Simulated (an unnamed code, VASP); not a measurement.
# Ge (Germanium) in two plane-wave programs, part 2 of 3

Aim: how closely do two programs agree when they are given the same cell, functional and k mesh? The structure shown is the end of the unnamed-code relaxation below.

VASP 6.6.1 and the unnamed code.

So far: Starting point; the unnamed code: relaxation, r2SCAN.

## (3) VASP: single point, r2SCAN

Level of this step: r2SCAN; plane waves and PAW (Ge_d) (VASP).

The same cell, functional, mesh and smearing now go to VASP, with its own data sets.

Lines of VASP's logs that name or quote its potential files are left out.

Contents of INCAR:

```
SYSTEM = Ge
PREC = Accurate
ENCUT = 550
EDIFF = 1E-06
NELM = 120
ISMEAR = 0
SIGMA = 0.02
LREAL = .FALSE.
ALGO = Normal
METAGGA = R2SCAN
LASPH = .TRUE.
NBANDS = 20
LORBIT = 11
LWAVE = .FALSE.
LCHARG = .FALSE.
ISIF = 2
ISYM = 2
GGA_COMPAT = .FALSE.
EFERMI = MIDGAP
LMIXTAU = .TRUE.
KPAR = 2
```

Contents of POSCAR:

```
Ge
1.0
    0.0000000000      2.7801823295      2.8763526171
    2.7801823295      0.0000000000      2.8763526171
    2.7801823295      2.7801823295      0.0000000000
Ge
2
Direct
    0.5000000000      0.4999595508      0.4999926976
    0.7500000000      0.7499595508      0.7499926976
```

Contents of KPOINTS:

```
Points of the shifted mesh
1728
Reciprocal
 0.0416666667  0.0416666667  0.0416666667 1
 0.0416666667  0.0416666667  0.1250000000 1
 0.0416666667  0.0416666667  0.2083333333 1
 0.0416666667  0.0416666667  0.2916666667 1
 0.0416666667  0.0416666667  0.3750000000 1
 0.0416666667  0.0416666667  0.4583333333 1
 0.0416666667  0.0416666667  0.5416666667 1
 0.0416666667  0.0416666667  0.6250000000 1
 0.0416666667  0.0416666667  0.7083333333 1
 0.0416666667  0.0416666667  0.7916666667 1
 0.0416666667  0.0416666667  0.8750000000 1
 0.0416666667  0.0416666667  0.9583333333 1
 0.0416666667  0.1250000000  0.0416666667 1
 0.0416666667  0.1250000000  0.1250000000 1
 0.0416666667  0.1250000000  0.2083333333 1
 0.0416666667  0.1250000000  0.2916666667 1
 0.0416666667  0.1250000000  0.3750000000 1
 0.0416666667  0.1250000000  0.4583333333 1
 0.0416666667  0.1250000000  0.5416666667 1
 0.0416666667  0.1250000000  0.6250000000 1
 0.0416666667  0.1250000000  0.7083333333 1
 0.0416666667  0.1250000000  0.7916666667 1
 0.0416666667  0.1250000000  0.8750000000 1
 0.0416666667  0.1250000000  0.9583333333 1
 0.0416666667  0.2083333333  0.0416666667 1
 0.0416666667  0.2083333333  0.1250000000 1
 0.0416666667  0.2083333333  0.2083333333 1
 0.0416666667  0.2083333333  0.2916666667 1
 0.0416666667  0.2083333333  0.3750000000 1
 0.0416666667  0.2083333333  0.4583333333 1
 0.0416666667  0.2083333333  0.5416666667 1
 0.0416666667  0.2083333333  0.6250000000 1
 0.0416666667  0.2083333333  0.7083333333 1
 0.0416666667  0.2083333333  0.7916666667 1
 0.0416666667  0.2083333333  0.8750000000 1
 0.0416666667  0.2083333333  0.9583333333 1
 0.0416666667  0.2916666667  0.0416666667 1
 0.0416666667  0.2916666667  0.1250000000 1
 0.0416666667  0.2916666667  0.2083333333 1
 0.0416666667  0.2916666667  0.2916666667 1
 0.0416666667  0.2916666667  0.3750000000 1
 0.0416666667  0.2916666667  0.4583333333 1
 0.0416666667  0.2916666667  0.5416666667 1
 0.0416666667  0.2916666667  0.6250000000 1
 0.0416666667  0.2916666667  0.7083333333 1
 0.0416666667  0.2916666667  0.7916666667 1
 0.0416666667  0.2916666667  0.8750000000 1
 0.0416666667  0.2916666667  0.9583333333 1
 0.0416666667  0.3750000000  0.0416666667 1
 0.0416666667  0.3750000000  0.1250000000 1
 0.0416666667  0.3750000000  0.2083333333 1
 0.0416666667  0.3750000000  0.2916666667 1
 0.0416666667  0.3750000000  0.3750000000 1
 0.0416666667  0.3750000000  0.4583333333 1
 0.0416666667  0.3750000000  0.5416666667 1
 0.0416666667  0.3750000000  0.6250000000 1
 0.0416666667  0.3750000000  0.7083333333 1
 0.0416666667  0.3750000000  0.7916666667 1
 0.0416666667  0.3750000000  0.8750000000 1
 0.0416666667  0.3750000000  0.9583333333 1
 0.0416666667  0.4583333333  0.0416666667 1
 0.0416666667  0.4583333333  0.1250000000 1
 0.0416666667  0.4583333333  0.2083333333 1
 0.0416666667  0.4583333333  0.2916666667 1
 0.0416666667  0.4583333333  0.3750000000 1
 0.0416666667  0.4583333333  0.4583333333 1
 0.0416666667  0.4583333333  0.5416666667 1
 0.0416666667  0.4583333333  0.6250000000 1
 0.0416666667  0.4583333333  0.7083333333 1
 0.0416666667  0.4583333333  0.7916666667 1
 0.0416666667  0.4583333333  0.8750000000 1
 0.0416666667  0.4583333333  0.9583333333 1
 0.0416666667  0.5416666667  0.0416666667 1
 0.0416666667  0.5416666667  0.1250000000 1
 0.0416666667  0.5416666667  0.2083333333 1
 0.0416666667  0.5416666667  0.2916666667 1
 0.0416666667  0.5416666667  0.3750000000 1
 0.0416666667  0.5416666667  0.4583333333 1
 0.0416666667  0.5416666667  0.5416666667 1
 0.0416666667  0.5416666667  0.6250000000 1
 0.0416666667  0.5416666667  0.7083333333 1
 0.0416666667  0.5416666667  0.7916666667 1
 0.0416666667  0.5416666667  0.8750000000 1
 0.0416666667  0.5416666667  0.9583333333 1
 0.0416666667  0.6250000000  0.0416666667 1
 0.0416666667  0.6250000000  0.1250000000 1
 0.0416666667  0.6250000000  0.2083333333 1
 0.0416666667  0.6250000000  0.2916666667 1
 0.0416666667  0.6250000000  0.3750000000 1
 0.0416666667  0.6250000000  0.4583333333 1
 0.0416666667  0.6250000000  0.5416666667 1
 0.0416666667  0.6250000000  0.6250000000 1
 0.0416666667  0.6250000000  0.7083333333 1
 0.0416666667  0.6250000000  0.7916666667 1
 0.0416666667  0.6250000000  0.8750000000 1
 0.0416666667  0.6250000000  0.9583333333 1
 0.0416666667  0.7083333333  0.0416666667 1
 0.0416666667  0.7083333333  0.1250000000 1
 0.0416666667  0.7083333333  0.2083333333 1
 0.0416666667  0.7083333333  0.2916666667 1
 0.0416666667  0.7083333333  0.3750000000 1
 0.0416666667  0.7083333333  0.4583333333 1
 0.0416666667  0.7083333333  0.5416666667 1
 0.0416666667  0.7083333333  0.6250000000 1
 0.0416666667  0.7083333333  0.7083333333 1
 0.0416666667  0.7083333333  0.7916666667 1
 0.0416666667  0.7083333333  0.8750000000 1
 0.0416666667  0.7083333333  0.9583333333 1
 0.0416666667  0.7916666667  0.0416666667 1
 0.0416666667  0.7916666667  0.1250000000 1
 0.0416666667  0.7916666667  0.2083333333 1
 0.0416666667  0.7916666667  0.2916666667 1
[... 1390 lines left out ...]
 0.8750000000  0.4583333333  0.1250000000 1
 0.8750000000  0.4583333333  0.2083333333 1
 0.8750000000  0.4583333333  0.2916666667 1
 0.8750000000  0.4583333333  0.3750000000 1
 0.8750000000  0.4583333333  0.4583333333 1
 0.8750000000  0.4583333333  0.5416666667 1
 0.8750000000  0.4583333333  0.6250000000 1
 0.8750000000  0.4583333333  0.7083333333 1
 0.8750000000  0.4583333333  0.7916666667 1
 0.8750000000  0.4583333333  0.8750000000 1
 0.8750000000  0.4583333333  0.9583333333 1
 0.8750000000  0.5416666667  0.0416666667 1
 0.8750000000  0.5416666667  0.1250000000 1
 0.8750000000  0.5416666667  0.2083333333 1
 0.8750000000  0.5416666667  0.2916666667 1
 0.8750000000  0.5416666667  0.3750000000 1
 0.8750000000  0.5416666667  0.4583333333 1
 0.8750000000  0.5416666667  0.5416666667 1
 0.8750000000  0.5416666667  0.6250000000 1
 0.8750000000  0.5416666667  0.7083333333 1
 0.8750000000  0.5416666667  0.7916666667 1
 0.8750000000  0.5416666667  0.8750000000 1
 0.8750000000  0.5416666667  0.9583333333 1
 0.8750000000  0.6250000000  0.0416666667 1
 0.8750000000  0.6250000000  0.1250000000 1
 0.8750000000  0.6250000000  0.2083333333 1
 0.8750000000  0.6250000000  0.2916666667 1
 0.8750000000  0.6250000000  0.3750000000 1
 0.8750000000  0.6250000000  0.4583333333 1
 0.8750000000  0.6250000000  0.5416666667 1
 0.8750000000  0.6250000000  0.6250000000 1
 0.8750000000  0.6250000000  0.7083333333 1
 0.8750000000  0.6250000000  0.7916666667 1
 0.8750000000  0.6250000000  0.8750000000 1
 0.8750000000  0.6250000000  0.9583333333 1
 0.8750000000  0.7083333333  0.0416666667 1
 0.8750000000  0.7083333333  0.1250000000 1
 0.8750000000  0.7083333333  0.2083333333 1
 0.8750000000  0.7083333333  0.2916666667 1
 0.8750000000  0.7083333333  0.3750000000 1
 0.8750000000  0.7083333333  0.4583333333 1
 0.8750000000  0.7083333333  0.5416666667 1
 0.8750000000  0.7083333333  0.6250000000 1
 0.8750000000  0.7083333333  0.7083333333 1
 0.8750000000  0.7083333333  0.7916666667 1
 0.8750000000  0.7083333333  0.8750000000 1
 0.8750000000  0.7083333333  0.9583333333 1
 0.8750000000  0.7916666667  0.0416666667 1
 0.8750000000  0.7916666667  0.1250000000 1
 0.8750000000  0.7916666667  0.2083333333 1
 0.8750000000  0.7916666667  0.2916666667 1
 0.8750000000  0.7916666667  0.3750000000 1
 0.8750000000  0.7916666667  0.4583333333 1
 0.8750000000  0.7916666667  0.5416666667 1
 0.8750000000  0.7916666667  0.6250000000 1
 0.8750000000  0.7916666667  0.7083333333 1
 0.8750000000  0.7916666667  0.7916666667 1
 0.8750000000  0.7916666667  0.8750000000 1
 0.8750000000  0.7916666667  0.9583333333 1
 0.8750000000  0.8750000000  0.0416666667 1
 0.8750000000  0.8750000000  0.1250000000 1
 0.8750000000  0.8750000000  0.2083333333 1
 0.8750000000  0.8750000000  0.2916666667 1
 0.8750000000  0.8750000000  0.3750000000 1
 0.8750000000  0.8750000000  0.4583333333 1
 0.8750000000  0.8750000000  0.5416666667 1
 0.8750000000  0.8750000000  0.6250000000 1
 0.8750000000  0.8750000000  0.7083333333 1
 0.8750000000  0.8750000000  0.7916666667 1
 0.8750000000  0.8750000000  0.8750000000 1
 0.8750000000  0.8750000000  0.9583333333 1
 0.8750000000  0.9583333333  0.0416666667 1
 0.8750000000  0.9583333333  0.1250000000 1
 0.8750000000  0.9583333333  0.2083333333 1
 0.8750000000  0.9583333333  0.2916666667 1
 0.8750000000  0.9583333333  0.3750000000 1
 0.8750000000  0.9583333333  0.4583333333 1
 0.8750000000  0.9583333333  0.5416666667 1
 0.8750000000  0.9583333333  0.6250000000 1
 0.8750000000  0.9583333333  0.7083333333 1
 0.8750000000  0.9583333333  0.7916666667 1
 0.8750000000  0.9583333333  0.8750000000 1
 0.8750000000  0.9583333333  0.9583333333 1
 0.9583333333  0.0416666667  0.0416666667 1
 0.9583333333  0.0416666667  0.1250000000 1
 0.9583333333  0.0416666667  0.2083333333 1
 0.9583333333  0.0416666667  0.2916666667 1
 0.9583333333  0.0416666667  0.3750000000 1
 0.9583333333  0.0416666667  0.4583333333 1
 0.9583333333  0.0416666667  0.5416666667 1
 0.9583333333  0.0416666667  0.6250000000 1
 0.9583333333  0.0416666667  0.7083333333 1
 0.9583333333  0.0416666667  0.7916666667 1
 0.9583333333  0.0416666667  0.8750000000 1
 0.9583333333  0.0416666667  0.9583333333 1
 0.9583333333  0.1250000000  0.0416666667 1
 0.9583333333  0.1250000000  0.1250000000 1
 0.9583333333  0.1250000000  0.2083333333 1
 0.9583333333  0.1250000000  0.2916666667 1
 0.9583333333  0.1250000000  0.3750000000 1
 0.9583333333  0.1250000000  0.4583333333 1
 0.9583333333  0.1250000000  0.5416666667 1
 0.9583333333  0.1250000000  0.6250000000 1
 0.9583333333  0.1250000000  0.7083333333 1
 0.9583333333  0.1250000000  0.7916666667 1
 0.9583333333  0.1250000000  0.8750000000 1
 0.9583333333  0.1250000000  0.9583333333 1
 0.9583333333  0.2083333333  0.0416666667 1
 0.9583333333  0.2083333333  0.1250000000 1
 0.9583333333  0.2083333333  0.2083333333 1
 0.9583333333  0.2083333333  0.2916666667 1
 0.9583333333  0.2083333333  0.3750000000 1
 0.9583333333  0.2083333333  0.4583333333 1
 0.9583333333  0.2083333333  0.5416666667 1
 0.9583333333  0.2083333333  0.6250000000 1
 0.9583333333  0.2083333333  0.7083333333 1
 0.9583333333  0.2083333333  0.7916666667 1
 0.9583333333  0.2083333333  0.8750000000 1
 0.9583333333  0.2083333333  0.9583333333 1
 0.9583333333  0.2916666667  0.0416666667 1
 0.9583333333  0.2916666667  0.1250000000 1
 0.9583333333  0.2916666667  0.2083333333 1
 0.9583333333  0.2916666667  0.2916666667 1
 0.9583333333  0.2916666667  0.3750000000 1
 0.9583333333  0.2916666667  0.4583333333 1
 0.9583333333  0.2916666667  0.5416666667 1
 0.9583333333  0.2916666667  0.6250000000 1
 0.9583333333  0.2916666667  0.7083333333 1
 0.9583333333  0.2916666667  0.7916666667 1
 0.9583333333  0.2916666667  0.8750000000 1
 0.9583333333  0.2916666667  0.9583333333 1
 0.9583333333  0.3750000000  0.0416666667 1
 0.9583333333  0.3750000000  0.1250000000 1
 0.9583333333  0.3750000000  0.2083333333 1
 0.9583333333  0.3750000000  0.2916666667 1
 0.9583333333  0.3750000000  0.3750000000 1
 0.9583333333  0.3750000000  0.4583333333 1
 0.9583333333  0.3750000000  0.5416666667 1
 0.9583333333  0.3750000000  0.6250000000 1
 0.9583333333  0.3750000000  0.7083333333 1
 0.9583333333  0.3750000000  0.7916666667 1
 0.9583333333  0.3750000000  0.8750000000 1
 0.9583333333  0.3750000000  0.9583333333 1
 0.9583333333  0.4583333333  0.0416666667 1
 0.9583333333  0.4583333333  0.1250000000 1
 0.9583333333  0.4583333333  0.2083333333 1
 0.9583333333  0.4583333333  0.2916666667 1
 0.9583333333  0.4583333333  0.3750000000 1
 0.9583333333  0.4583333333  0.4583333333 1
 0.9583333333  0.4583333333  0.5416666667 1
 0.9583333333  0.4583333333  0.6250000000 1
 0.9583333333  0.4583333333  0.7083333333 1
 0.9583333333  0.4583333333  0.7916666667 1
 0.9583333333  0.4583333333  0.8750000000 1
 0.9583333333  0.4583333333  0.9583333333 1
 0.9583333333  0.5416666667  0.0416666667 1
 0.9583333333  0.5416666667  0.1250000000 1
 0.9583333333  0.5416666667  0.2083333333 1
 0.9583333333  0.5416666667  0.2916666667 1
 0.9583333333  0.5416666667  0.3750000000 1
 0.9583333333  0.5416666667  0.4583333333 1
 0.9583333333  0.5416666667  0.5416666667 1
 0.9583333333  0.5416666667  0.6250000000 1
 0.9583333333  0.5416666667  0.7083333333 1
 0.9583333333  0.5416666667  0.7916666667 1
 0.9583333333  0.5416666667  0.8750000000 1
 0.9583333333  0.5416666667  0.9583333333 1
 0.9583333333  0.6250000000  0.0416666667 1
 0.9583333333  0.6250000000  0.1250000000 1
 0.9583333333  0.6250000000  0.2083333333 1
 0.9583333333  0.6250000000  0.2916666667 1
 0.9583333333  0.6250000000  0.3750000000 1
 0.9583333333  0.6250000000  0.4583333333 1
 0.9583333333  0.6250000000  0.5416666667 1
 0.9583333333  0.6250000000  0.6250000000 1
 0.9583333333  0.6250000000  0.7083333333 1
 0.9583333333  0.6250000000  0.7916666667 1
 0.9583333333  0.6250000000  0.8750000000 1
 0.9583333333  0.6250000000  0.9583333333 1
 0.9583333333  0.7083333333  0.0416666667 1
 0.9583333333  0.7083333333  0.1250000000 1
 0.9583333333  0.7083333333  0.2083333333 1
 0.9583333333  0.7083333333  0.2916666667 1
 0.9583333333  0.7083333333  0.3750000000 1
 0.9583333333  0.7083333333  0.4583333333 1
 0.9583333333  0.7083333333  0.5416666667 1
 0.9583333333  0.7083333333  0.6250000000 1
 0.9583333333  0.7083333333  0.7083333333 1
 0.9583333333  0.7083333333  0.7916666667 1
 0.9583333333  0.7083333333  0.8750000000 1
 0.9583333333  0.7083333333  0.9583333333 1
 0.9583333333  0.7916666667  0.0416666667 1
 0.9583333333  0.7916666667  0.1250000000 1
 0.9583333333  0.7916666667  0.2083333333 1
 0.9583333333  0.7916666667  0.2916666667 1
 0.9583333333  0.7916666667  0.3750000000 1
 0.9583333333  0.7916666667  0.4583333333 1
 0.9583333333  0.7916666667  0.5416666667 1
 0.9583333333  0.7916666667  0.6250000000 1
 0.9583333333  0.7916666667  0.7083333333 1
 0.9583333333  0.7916666667  0.7916666667 1
 0.9583333333  0.7916666667  0.8750000000 1
 0.9583333333  0.7916666667  0.9583333333 1
 0.9583333333  0.8750000000  0.0416666667 1
 0.9583333333  0.8750000000  0.1250000000 1
 0.9583333333  0.8750000000  0.2083333333 1
 0.9583333333  0.8750000000  0.2916666667 1
 0.9583333333  0.8750000000  0.3750000000 1
 0.9583333333  0.8750000000  0.4583333333 1
 0.9583333333  0.8750000000  0.5416666667 1
 0.9583333333  0.8750000000  0.6250000000 1
 0.9583333333  0.8750000000  0.7083333333 1
 0.9583333333  0.8750000000  0.7916666667 1
 0.9583333333  0.8750000000  0.8750000000 1
 0.9583333333  0.8750000000  0.9583333333 1
 0.9583333333  0.9583333333  0.0416666667 1
 0.9583333333  0.9583333333  0.1250000000 1
 0.9583333333  0.9583333333  0.2083333333 1
 0.9583333333  0.9583333333  0.2916666667 1
 0.9583333333  0.9583333333  0.3750000000 1
 0.9583333333  0.9583333333  0.4583333333 1
 0.9583333333  0.9583333333  0.5416666667 1
 0.9583333333  0.9583333333  0.6250000000 1
 0.9583333333  0.9583333333  0.7083333333 1
 0.9583333333  0.9583333333  0.7916666667 1
 0.9583333333  0.9583333333  0.8750000000 1
 0.9583333333  0.9583333333  0.9583333333 1
```

The projector-augmented-wave data sets are Ge_d (PBE family, release 64).

Launch:

```bash
$ mpirun -np 2 vasp_std
```

What it wrote:

```text
[banner, memory and clock lines left out]
running    2 mpi-ranks, on    1 nodes
 distrk:  each k-point on    1 cores,    2 groups
 distr:  one band on    1 cores,    1 groups

 POSCAR found type information on POSCAR Ge
 POSCAR found :  1 types and       2 ions
|                                                                             |
|               ----> ADVICE to this user running VASP <----                  |
|                                                                             |
|     You enforced a specific xc type in the INCAR file but a different       |
|     [... a line on the potential file left out ...]
|     I HOPE YOU KNOW WHAT YOU ARE DOING!                                     |
|                                                                             |

 LDA part: xc-table for (None), standard interpolation
 POSCAR, INCAR and KPOINTS ok, starting setup
 FFT: planning ... GRIDC
 FFT: planning ... GRID_SOFT
 FFT: planning ... GRID
 WAVECAR not read
 entering main loop
       N       E                     dE             d eps       ncg     rms          rms(c)
DAV:   1     0.172928066167E+03    0.17293E+03   -0.15771E+04 74244   0.409E+03
DAV:   2    -0.309587393309E+01   -0.17602E+03   -0.17122E+03 69280   0.632E+02
DAV:   3    -0.295275543768E+02   -0.26432E+02   -0.26224E+02 77432   0.152E+02
DAV:   4    -0.304018003845E+02   -0.87425E+00   -0.87349E+00 78588   0.325E+01
DAV:   5    -0.304166022297E+02   -0.14802E-01   -0.14801E-01 76944   0.460E+00    0.344E+00
DAV:   6    -0.277335836436E+02    0.26830E+01   -0.36055E-01 77868   0.108E+01    0.200E+00
DAV:   7    -0.280361379360E+02   -0.30255E+00   -0.33024E-01 91904   0.869E+00    0.342E-01
DAV:   8    -0.277310820947E+02    0.30506E+00   -0.11151E-01 81484   0.496E+00    0.126E-01
DAV:   9    -0.277173461277E+02    0.13736E-01   -0.15080E-02 69456   0.111E+00    0.921E-02
DAV:  10    -0.276220979454E+02    0.95248E-01   -0.56444E-02 69172   0.254E+00    0.123E-01
DAV:  11    -0.277275361254E+02   -0.10544E+00   -0.60621E-02 69120   0.173E+00    0.300E-02
DAV:  12    -0.277276537606E+02   -0.11764E-03   -0.94362E-04 78612   0.275E-01    0.226E-02
DAV:  13    -0.277276619346E+02   -0.81740E-05   -0.14530E-05 78612   0.432E-02    0.202E-02
DAV:  14    -0.277277185790E+02   -0.56644E-04   -0.12638E-04 69988   0.128E-01    0.119E-02
DAV:  15    -0.277278470553E+02   -0.12848E-03   -0.13962E-04 78044   0.137E-01    0.573E-03
DAV:  16    -0.277278474084E+02   -0.35309E-06   -0.37980E-06 75584   0.213E-02
   1 F= -.27727847E+02 E0= -.27727847E+02  d E =-.970465E-58
```

[end of part 2 of 3]

[Lines on the potential files, build, host, timing and source positions are cut from VASP's logs without a mark.]

[Logs are printed without paths, hosts, clocks, repeated set-up lines and the standing remarks that a program may print on its own settings, such as how far it seeks lower states.]

[Hosts, paths, dates, database ids (printed as entryN), source tags and the programs' standing remarks are cut or masked in the printed files.]

[VASP runs that did not converge can be left out without a line of their own.]
